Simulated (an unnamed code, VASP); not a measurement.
**HfS (P-6m2): VASP beside the unnamed code**

One calculation is typed for both programs; each brings its own data sets. How far apart do they land? The cell is taken from a series of runs on this material, whose earlier steps may have relaxed, scaled, displaced or heated it; both programs get it as it stands.

Main program and level: unnamed code; plane waves, with VASP 6.6.1 beside it; PBE.

### Step 1. Starting point

Symmetry: P-6m2, No. 187, hexagonal system. Conventional cell: a = 3.385 Å, b = 3.385 Å, c = 3.429 Å, α = 90.00°, β = 90.00°, γ = 120.00°. Hf has 6 S at 2.60 Å nearest. Nearest to S lie 6 Hf at 2.60 Å. Farther neighbours and most contacts between anions are not listed.

### Step 2. VASP: relaxation of cell and atoms, PBE

The relaxed volume is the usual yardstick between codes: in a stiff, nearly cubic crystal its relative difference is about their pressure difference at one cell divided by the bulk modulus.

Lines of VASP's logs that name or quote its potential files are left out.

File INCAR:

```
SYSTEM = HfS
PREC = Accurate
ENCUT = 500
EDIFF = 1E-07
NELM = 120
ISMEAR = -1
SIGMA = 0.05
LREAL = .FALSE.
ALGO = Normal
GGA = PE
NBANDS = 14
LASPH = .TRUE.
LORBIT = 11
LWAVE = .FALSE.
LCHARG = .FALSE.
ISIF = 3
IBRION = 2
NSW = 80
EDIFFG = -0.005
GGA_COMPAT = .FALSE.
NELMIN = 4
```

File POSCAR:

```
HfS
1.0
    3.3851960000      0.0000000000      0.0000000000
   -1.6925980000      2.9316660000      0.0000000000
    0.0000000000      0.0000000000      3.4292360000
Hf S
1 1
Direct
    0.0000000000      0.0000000000      0.0000000000
    0.6666666667      0.3333333333      0.5000000000
```

File KPOINTS:

```
Automatic mesh
0
Gamma
13 13 11
0 0 0
```

Potentials, in the order of the species: Hf_pv and S (PBE family, release 64).

On the command line:

```
$ mpirun -np 1 vasp_std
```

Numbers of over 12 decimals in the logs are rounded to 6 here.

The program printed:

```text
[banner, memory and clock lines left out]
running    1 mpi-ranks, on    1 nodes
 distrk:  each k-point on    1 cores,    1 groups
 distr:  one band on    1 cores,    1 groups

 POSCAR found type information on POSCAR HfS
 POSCAR found :  2 types and       2 ions
 LDA part: xc-table for (Slater+PW92), standard interpolation
 POSCAR, INCAR and KPOINTS ok, starting setup
 FFT: planning ... GRIDC
 FFT: planning ... GRID_SOFT
 FFT: planning ... GRID
 WAVECAR not read
 entering main loop
       N       E                     dE             d eps       ncg     rms          rms(c)
DAV:   1     0.457289095335E+02    0.45729E+02   -0.80017E+03  3528   0.104E+03
DAV:   2    -0.153139543227E+02   -0.61043E+02   -0.57287E+02  4680   0.215E+02
DAV:   3    -0.176324130626E+02   -0.23185E+01   -0.23057E+01  4578   0.334E+01
DAV:   4    -0.176513690039E+02   -0.18956E-01   -0.18953E-01  4128   0.374E+00
DAV:   5    -0.176516255522E+02   -0.25655E-03   -0.25654E-03  4662   0.405E-01    0.461E+01
DAV:   6    -0.171183511217E+02    0.53327E+00   -0.77107E-01  3924   0.624E+00    0.306E+01
DAV:   7    -0.170888410451E+02    0.29510E-01   -0.42445E-01  4290   0.491E+00    0.247E+00
DAV:   8    -0.170646832755E+02    0.24158E-01   -0.76352E-02  3816   0.208E+00    0.595E-01
DAV:   9    -0.170647181341E+02   -0.34859E-04   -0.55708E-03  4200   0.579E-01    0.350E-01
DAV:  10    -0.170647242639E+02   -0.61298E-05   -0.11351E-04  4458   0.775E-02    0.639E-02
DAV:  11    -0.170647312544E+02   -0.69905E-05   -0.24500E-05  4362   0.368E-02    0.393E-02
DAV:  12    -0.170647284095E+02    0.28448E-05   -0.60103E-06  3882   0.193E-02    0.108E-02
DAV:  13    -0.170647284257E+02   -0.16203E-07   -0.67201E-07  4458   0.618E-03
   1 F= -.17064728E+02 E0= -.17064154E+02  d E =-.170647E+02
[...]
2 F= -.17063122E+02 E0= -.17062552E+02  d E =0.160617E-02
[...]
3 F= -.17066305E+02 E0= -.17065732E+02  d E =-.157648E-02
[...]
4 F= -.17066304E+02 E0= -.17065732E+02  d E =-.157599E-02
[...]
5 F= -.17066326E+02 E0= -.17065757E+02  d E =-.212850E-04
[...]
6 F= -.17066327E+02 E0= -.17065761E+02  d E =-.229210E-04
 curvature:  -0.56 expect dE=-0.181E-05 dE for cont linesearch -0.463E-06
 ZBRENT: interpolating
 opt :   1.2955  next Energy=   -17.066328 (dE=-0.235E-04)
 bond charge predicted
       N       E                     dE             d eps       ncg     rms          rms(c)
DAV:   1    -0.170663295750E+02   -0.22968E-05   -0.11242E-04  3528   0.780E-02    0.115E-02
DAV:   2    -0.170663284609E+02    0.11141E-05   -0.21379E-06  4752   0.109E-02    0.415E-03
DAV:   3    -0.170663280244E+02    0.43649E-06   -0.43802E-07  4220   0.481E-03    0.132E-03
DAV:   4    -0.170663279912E+02    0.33277E-07   -0.46362E-08  1932   0.161E-03
   7 F= -.17066328E+02 E0= -.17065761E+02  d E =-.235775E-04
 curvature:  -0.65 expect dE=-0.178E-05 dE for cont linesearch -0.853E-08
 trial: gam= 0.00433 g(F)=  0.220E-44 g(S)=  0.275E-05 ort =-0.711E-06 (trialstep = 0.966E+00)
 search vector abs. value=  0.275E-05
 reached required accuracy - stopping structural energy minimisation
```

From OUTCAR (step 2):

```text
ion  position               nearest neighbor table
   1  0.000  0.000  0.000-   2 2.60   2 2.60   2 2.60   2 2.60   2 2.60   2 2.60
   2  0.667  0.333  0.500-   1 2.60   1 2.60   1 2.60   1 2.60   1 2.60   1 2.60

  LATTYP: Found a hexagonal cell.
 ALAT       =     3.3851960000
 C/A-ratio  =     1.0130095864

 Subroutine GETGRP returns: Found 12 space group operations
 (whereof 12 operations were pure point group operations)

The static configuration has the point symmetry D_3h.

 Found    126 irreducible k-points:

   k-points           NKPTS =    126   k-points in BZ     NKDIM =    126   number of bands    NBANDS=     14

   dimension x,y,z NGX =    28 NGY =   28 NGZ =   28
   dimension x,y,z NGXF=    56 NGYF=   56 NGZF=   56

   ENCUT  =  500.0 eV  36.75 Ry    6.06 a.u.   6.17  6.17  6.25*2*pi/ulx,y,z

   NELECT =      16.0000    total number of electrons

 k-points in reciprocal lattice and weights: Automatic mesh
   0.00000000  0.00000000  0.00000000       0.001
   0.07692308 -0.00000000  0.00000000       0.003
   0.15384615 -0.00000000  0.00000000       0.003
   0.23076923 -0.00000000  0.00000000       0.003
   0.30769231 -0.00000000  0.00000000       0.003
   0.38461538 -0.00000000  0.00000000       0.003
   0.46153846 -0.00000000  0.00000000       0.003
   0.07692308  0.07692308  0.00000000       0.003
   0.15384615  0.07692308  0.00000000       0.006
[...]
0.38461538  0.23076923  0.45454545       0.006
   0.30769231  0.30769231  0.45454545       0.006

 average (electrostatic) potential at core
       1 -35.1213       2 -85.4131

 E-fermi :   8.0085

 k-point     1 :       0.0000    0.0000    0.0000
  band No.  band energies     occupation
    ...
      4      -8.3234      2.00000
      5       3.9572      2.00000
      6       3.9572      2.00000
      7       4.0919      2.00000
      8       4.8673      2.00000
      9       9.4664      0.00000
     10      10.5109      0.00000
     11      10.5109      0.00000
     12      10.8697      0.00000
     13      10.8697      0.00000
    ...

 k-point     2 :       0.0769   -0.0000    0.0000
  band No.  band energies     occupation
    ...
      4      -8.2427      2.00000
      5       3.5802      2.00000
      6       3.9805      2.00000
      7       4.0033      2.00000
      8       5.0073      2.00000
      9       9.8277      0.00000
     10      10.4398      0.00000
     11      10.5940      0.00000
     12      10.6346      0.00000
     13      10.8704      0.00000
    ...

 k-point     3 :       0.1538   -0.0000    0.0000
  band No.  band energies     occupation
    ...
      4      -8.0120      2.00000
      5       2.7529      2.00000
      6       3.7749      2.00000
      7       4.0393      2.00000
      8       5.3323      2.00000
      9       9.6698      0.00000
     10      10.2527      0.00000
     11      10.9171      0.00000
     12      10.9365      0.00000
     13      11.0170      0.00000
    ...

  Total       -0.0052773     -0.0052773     -0.0076449      0.0000000     -0.0000000      0.0000000
  in kB       -0.2460901     -0.2460901     -0.3564970      0.0000000     -0.0000000      0.0000000
  external PRESSURE =      -0.2828924 kB  Pullay stress =       0.0000000 kB

  energy-cutoff  :      500.00
  volume of cell :       34.36
      direct lattice vectors                 reciprocal lattice vectors
     3.392764037  0.000000000 -0.000000000     0.294744930  0.170171049 -0.000000000
    -1.696382019  2.938220114 -0.000000000    -0.000000000  0.340342099 -0.000000000
    -0.000000000  0.000000000  3.446593553     0.000000000  0.000000000  0.290141551

 POSITION                                       TOTAL-FORCE (eV/Angst)
 -----------------------------------------------------------------------------------
      0.00000      0.00000      0.00000         0.000000      0.000000      0.000000
      1.69638      0.97941      1.72330        -0.000000     -0.000000     -0.000000
 -----------------------------------------------------------------------------------
    total drift:                               -0.000000     -0.000001      0.000000

  FREE ENERGIE OF THE ION-ELECTRON SYSTEM (eV)
  ---------------------------------------------------
  free  energy   TOTEN  =       -17.0663279912 eV

  energy  without entropy=      -17.0651944069  energy(sigma->0) =      -17.06576120

 reached required accuracy - stopping structural energy minimisation

 total charge
# of ion       s       p       d       tot
------------------------------------------
    1        0.274   6.424   1.686   8.384
    2        1.307   2.459   0.000   3.766
--------------------------------------------------
tot          1.581   8.883   1.686  12.150

[... 3 further parts left out ...]
```

CONTCAR:

```
HfS
   1.00000000000000
     3.3927640370927095    0.0000000000000000   -0.0000000000000000
    -1.6963820185463547    2.9382201141679745   -0.0000000000000000
    -0.0000000000000000    0.0000000000000000    3.4465935525541203
  Hf              S
     1     1
Direct
     0.0000000000000000    0.0000000000000000    0.0000000000000000
     0.6666666667000030    0.3333333332999970    0.5000000000000000
```

### Step 3. The unnamed code: relaxation of cell and atoms, PBE

The unnamed code runs on its default PAW (the set named soft_2) files.

The same cell, functional, mesh and smearing now go to the unnamed code.

File input.yaml:

```yaml
crystal:
  lattice:
    - [3.385196, 0.0, 0.0]
    - [-1.692598, 2.9316657, 0.0]
    - [0.0, 0.0, 3.429236]
  atoms:
    - { symbol: Hf, position: [0.0, 0.0, 0.0] }
    - { symbol: S, position: [0.66666667, 0.33333333, 0.5] }
basis:
  ecutwfc: 420
  xc_grid: 2
hamiltonian:
  xc: pbe
kpoints:
  mp_grid: { grid: [13, 13, 11] }
scf:
  occupations: { method: fermi_dirac, width: 0.05 }
  max_iter: 150
output:
  forces: true
  stress: true
relax:
  f_tol: 0.01
  max_steps: 60
  cell: {}
checkpoint:
  write: "../pbe.run"
  compress: false
  write_wavefunctions: false
  write_every: 100000
```

On the command line:

```
$ dft run input.yaml --threads 1 --pin off --max-ram 2355MiB --backend cpu --events-out ev --progress --plain --runs-dir out
```

The program printed:

```text
Engine: dft, aarch64-unknown-linux-gnu
Pseudopotentials: kind: paw
Pseudopotential: Hf, paw, valence charge 26, recommended cutoff 420 eV (normal), Hf.paw
Pseudopotential: S, paw, valence charge 6, recommended cutoff 420 eV (normal), S.paw
Functional definition: PBE
  parameter kappa = 0.804
  parameter beta = 0.066725
  exchange = pbe_x(kappa = kappa, mu = beta*pi^2/3)
  correlation = pbe_c(beta = beta)
Crystal: 2 atoms, lattice volume = 34.033 Å³
Basis set: ecut = 420 eV, 671 PW (Γ), exchange–correlation on 48×48×48 points (8 copies of the dense FFT grid, shifted against one another)
Bands: 20, of which v1, the nominal top of the filled ones, is band 16 counted from 1 (15 counted from 0)
Symmetry: 12 space group operations
Space group: P-6m2 (ITA 187), of the structure as read, at distance tolerance 3.2e-5 Å
k-points: 126 of 1859 (time reversal used)
Non-local potential: Hf, projectors of the file, l = 0: 3, l = 1: 2, l = 2: 2, l = 3: 3
Non-local potential: S, projectors of the file, l = 0: 2, l = 1: 2, l = 2: 2
PAW form: soft (Blöchl's): semilocal exchange-correlation on the pseudo side does not see the compensation charge
PAW one-centre angular grid: Hf, 590 points (default); XC on 64 Gauss nodes
PAW one-centre angular grid: S, 110 points (default); XC on 64 Gauss nodes
Initial density: superposition of atomic densities (neutral atoms: chi_scale 0, normalization atom), corrected by the library's trained network
Initial wavefunctions: pseudopotential atomic-orbital guess
Functional: x = pbe(κ = 0.804, μ = 0.219515), c = pbe(β = 0.066725)
SCF iter   1: F=—  HF=-16626.414513 eV  |F-HF|=—  |Δ(HF+E_count)|=         —  Δρ=5.59e-3  dr2=1.27e-2  ethr=1.77e-3  ⟨swp⟩=5.1  Hψ=10987  notcnv=0
preconditioner: auto → none  [metal: Δε(μ)=0.072 eV  Ē_g=17.276 eV  σ=0.050 eV  W_gap=0.33  n_scr=8 (ndim 8)  ℏωp=34.9 eV  f_vac=0.000  D(μ)=0.14/eV (n_scr^D=0)  sad-step TF]
SCF iter   2: F=—  HF=-16626.412426 eV  |F-HF|=—  |Δ(HF+E_count)|=   2.09e-3  Δρ=3.46e-3  dr2=5.23e-3  ethr=3.98e-5  ⟨swp⟩=1.1  Hψ=3539  notcnv=0
SCF iter   3: F=—  HF=-16626.412016 eV  |F-HF|=—  |Δ(HF+E_count)|=   4.10e-4  Δρ=1.55e-3  dr2=1.31e-3  ethr=1.64e-5  ⟨swp⟩=2.0  Hψ=4546  notcnv=0
SCF iter   4: F=—  HF=-16626.411243 eV  |F-HF|=—  |Δ(HF+E_count)|=   7.74e-4  Δρ=2.68e-4  dr2=1.14e-5  ethr=4.10e-6  ⟨swp⟩=2.0  Hψ=4523  notcnv=0
SCF iter   5: F=—  HF=-16626.411283 eV  |F-HF|=—  |Δ(HF+E_count)|=   4.00e-5  Δρ=4.66e-5  dr2=9.23e-7  ethr=3.55e-8  ⟨swp⟩=2.0  Hψ=4544  notcnv=0
SCF iter   6: F=—  HF=-16626.411282 eV  |F-HF|=—  |Δ(HF+E_count)|=   4.87e-7  Δρ=3.43e-5  dr2=5.77e-7  ethr=3.13e-10  ⟨swp⟩=5.0  Hψ=10517  notcnv=0
SCF iter   7: F=-16626.411282 eV  HF=-16626.411282 eV  |F-HF|=9.66e-9  |Δ(HF+E_count)|=   2.16e-7  Δρ=5.92e-6  dr2=8.26e-9  ethr=3.13e-10  ⟨swp⟩=3.0  Hψ=10889  notcnv=0
SCF 1 converged in 7 iterations: F = -16626.411282 eV  dr2 = 8.26e-9
  greatest PAW one-centre occupation: 0.998 electrons in one spin orbital (limit 2), on the Hf atom at site 0 (counted from 0), in its partial waves of l = 0
relax step   1: F+E_penalty+E_count = -16626.41128219 eV  Δ(F+E_penalty+E_count) = +0.000e0 eV  max|allowed force component| = 6.592e-17 eV/Å  Δτ_max = 0.0000 Å  P = +2.234 GPa  Ω = 34.033 Å³  (7 SCF iters, dr2 threshold 1.00e-7 eV, accepted)
[...]
relax step   2: F+E_penalty+E_count = -16626.41295484 eV  Δ(F+E_penalty+E_count) = -1.673e-3 eV  max|allowed force component| = 1.619e-17 eV/Å  Δτ_max = 0.0000 Å  P = -1.392 GPa  Ω = 34.855 Å³  energy of the carried Pulay correction = -1.857e-4 eV  (6 SCF iters, dr2 threshold 2.00e-7 eV, accepted)
[...]
relax step   3: F+E_penalty+E_count = -16626.41460042 eV  Δ(F+E_penalty+E_count) = -1.646e-3 eV  max|allowed force component| = 4.973e-17 eV/Å  Δτ_max = 0.0000 Å  P = -0.040 GPa  Ω = 34.519 Å³  energy of the carried Pulay correction = -1.116e-4 eV  (5 SCF iters, dr2 threshold 2.00e-7 eV, accepted)
[...]
relax step   4: F+E_penalty+E_count = -16626.41465248 eV  Δ(F+E_penalty+E_count) = -5.206e-5 eV  max|allowed force component| = 1.353e-16 eV/Å  Δτ_max = 0.0000 Å  P = -0.004 GPa  Ω = 34.517 Å³  energy of the carried Pulay correction = -1.107e-4 eV  (3 SCF iters, dr2 threshold 1.64e-7 eV, accepted)
[...]
relax step   5: F+E_penalty+E_count = -16626.41476410 eV  Δ(F+E_penalty+E_count) = -1.116e-4 eV  max|allowed force component| = 1.226e-16 eV/Å  Δτ_max = 0.0000 Å  P = -0.005 GPa  Ω = 34.517 Å³  stress off target by 7.04e-3 GPa  SCF on the basis re-selected at this cell (its energy is not comparable with the rows above)  (6 SCF iters)
basis re-selected at this cell: Δ(F+E_penalty+E_count) = -1.116e-4 eV, ΔP = -0.001 GPa vs the last step (what re-selecting the basis moved, of the pressure what is left beyond the Pulay correction that the steps carried, after the strain that the cell walked since its last selection, with what the two solves' SCF thresholds leave and, on support functions, any second-order correction that the steps lacked; it is no m [...]
SCF converged after 6 iterations
Free energy (F): -16626.414764 eV
Harris-Foulkes:  -16626.414764 eV  (|F-HF|=0.00e0)
Internal energy: -16626.413618 eV  (E = F + TS)
E sigma→0 (E₀):  -16626.414191 eV
Entropy (-TS):   -0.001146 eV (-0.573 meV/atom)
Fermi energy:    18.395001 eV
--- Per-component energies (eV) ---
  E_band       = 30.872970
  E_kinetic    = 533.547367
  E_local      = -5702.537816  (includes V_loc(G=0)·N_el)
  E_nonlocal   = -1216.741657
  E_hartree    = 2676.036969
  E_xc         = -398.652007
  E_vxc        = -355.973498  (∫ρ·V_xc dr)
  E_paw        = -7526.963707  (= ΣΔE_a)
  E_vpaw       = 1420.504645  (= ΣTr[D̂ρ^β])
  E_aug_tail   = 0.000000  (compensation charges beyond the density's cutoff)
  E_ewald      = -4991.102767
  E_smearing   = -0.001146  (= −TS)
  E_closure    = 0.000000  (closes the sum)
  Σ components = -16626.414764   (vs F -16626.414764, Δ=0.00e0)
--- Forces (eV/Å), atoms counted from 1 ---
  atom   1  Hf     0.00000000     0.00000000     0.00000000
  atom   2  S     -0.00000000     0.00000000     0.00000000
  max |Σ_I F_I| component: 4.58e-16 eV/Å
--- Stress (GPa, compression-positive) ---
       -0.003353       0.000000       0.000000
       -0.000000      -0.003353      -0.000000
        0.000000      -0.000000      -0.007039
  P = ⅓ Tr σ = -0.0046 GPa (-0.046 kbar)
--- Relaxed structure (4 steps of the walk, 4 accepted, 1 SCFs on fresh bases) ---
  F+E_penalty+E_count = -16626.41476410 eV   max|allowed force component| = 1.226e-16 eV/Å   (the final SCF, on the basis selected at the relaxed cell)
  cell:  # Å, volume = 34.5171 Å³
    - [3.397767, 0, -6.549631741039503e-19]
    - [-1.698884, 2.942553, 3.2748158705197293e-19]
    - [-6.634839778470594e-19, 0, 3.452358]
  atoms:
    - { symbol: Hf, position: [1.8503717008154225e-17, -1.8503717008154222e-17, 0] }
    - { symbol: S, position: [0.666667, 0.333333, 0.500000] }
```

It took 35 s on 1 thread of Arm Neoverse V1, shared host; peak memory 0.39 GiB.

In the SCF lines HF is the Harris–Foulkes energy and dr2 the Hartree energy of the density residual, in eV; the loop may stop once dr2 is under the threshold and the program's other checks hold. Hψ counts applications of the Hamiltonian.

### Step 4. Side by side

Known differences besides the potentials themselves: the data sets hold 32 valence electrons in the unnamed code (on its default PAW (the set named soft_2) files) and 16 in VASP; the cutoff is 420 eV in the unnamed code and 500 eV in VASP; the unnamed code adds a Pulay correction to the stress that steers its cell, VASP none. Total energies have different zeros and are not compared.

Both answers:

| quantity | unnamed code | VASP | difference |
| --- | --- | --- | --- |
| volume (Å³) | 34.52 | 34.36 | +0.46 % |
| edge a after relaxation, in the typed setting (Å) | 3.398 | 3.393 | +0.15 % |
| edge c after relaxation, in the typed setting (Å) | 3.452 | 3.447 | +0.17 % |

### Step 5. Results

```
difference in volume (relaxation of cell and atoms, PBE) : 0.46 %
```

What this shows: The difference in volume is 0.46 % (relaxation of cell and atoms, PBE), within the 1.2 % picked in this series as the mark of a large difference, as far as the stopping tolerances let one tell. The data sets hold unlike numbers of valence electrons (32 in the unnamed code and 16 in VASP), so part of the differences may come from the potentials. How closely two codes agree says nothing of how well the functional describes the real material.

[Lines on the potential files, build, host, timing and source positions are cut from VASP's logs without a mark.]

[Logs are printed without paths, hosts, clocks, repeated set-up lines and the standing remarks that a program may print on its own settings, such as how far it seeks lower states.]

[Hosts, paths, dates, database ids (printed as entryN), source tags and the programs' standing remarks are cut or masked in the printed files.]

[VASP runs that did not converge can be left out without a line of their own.]
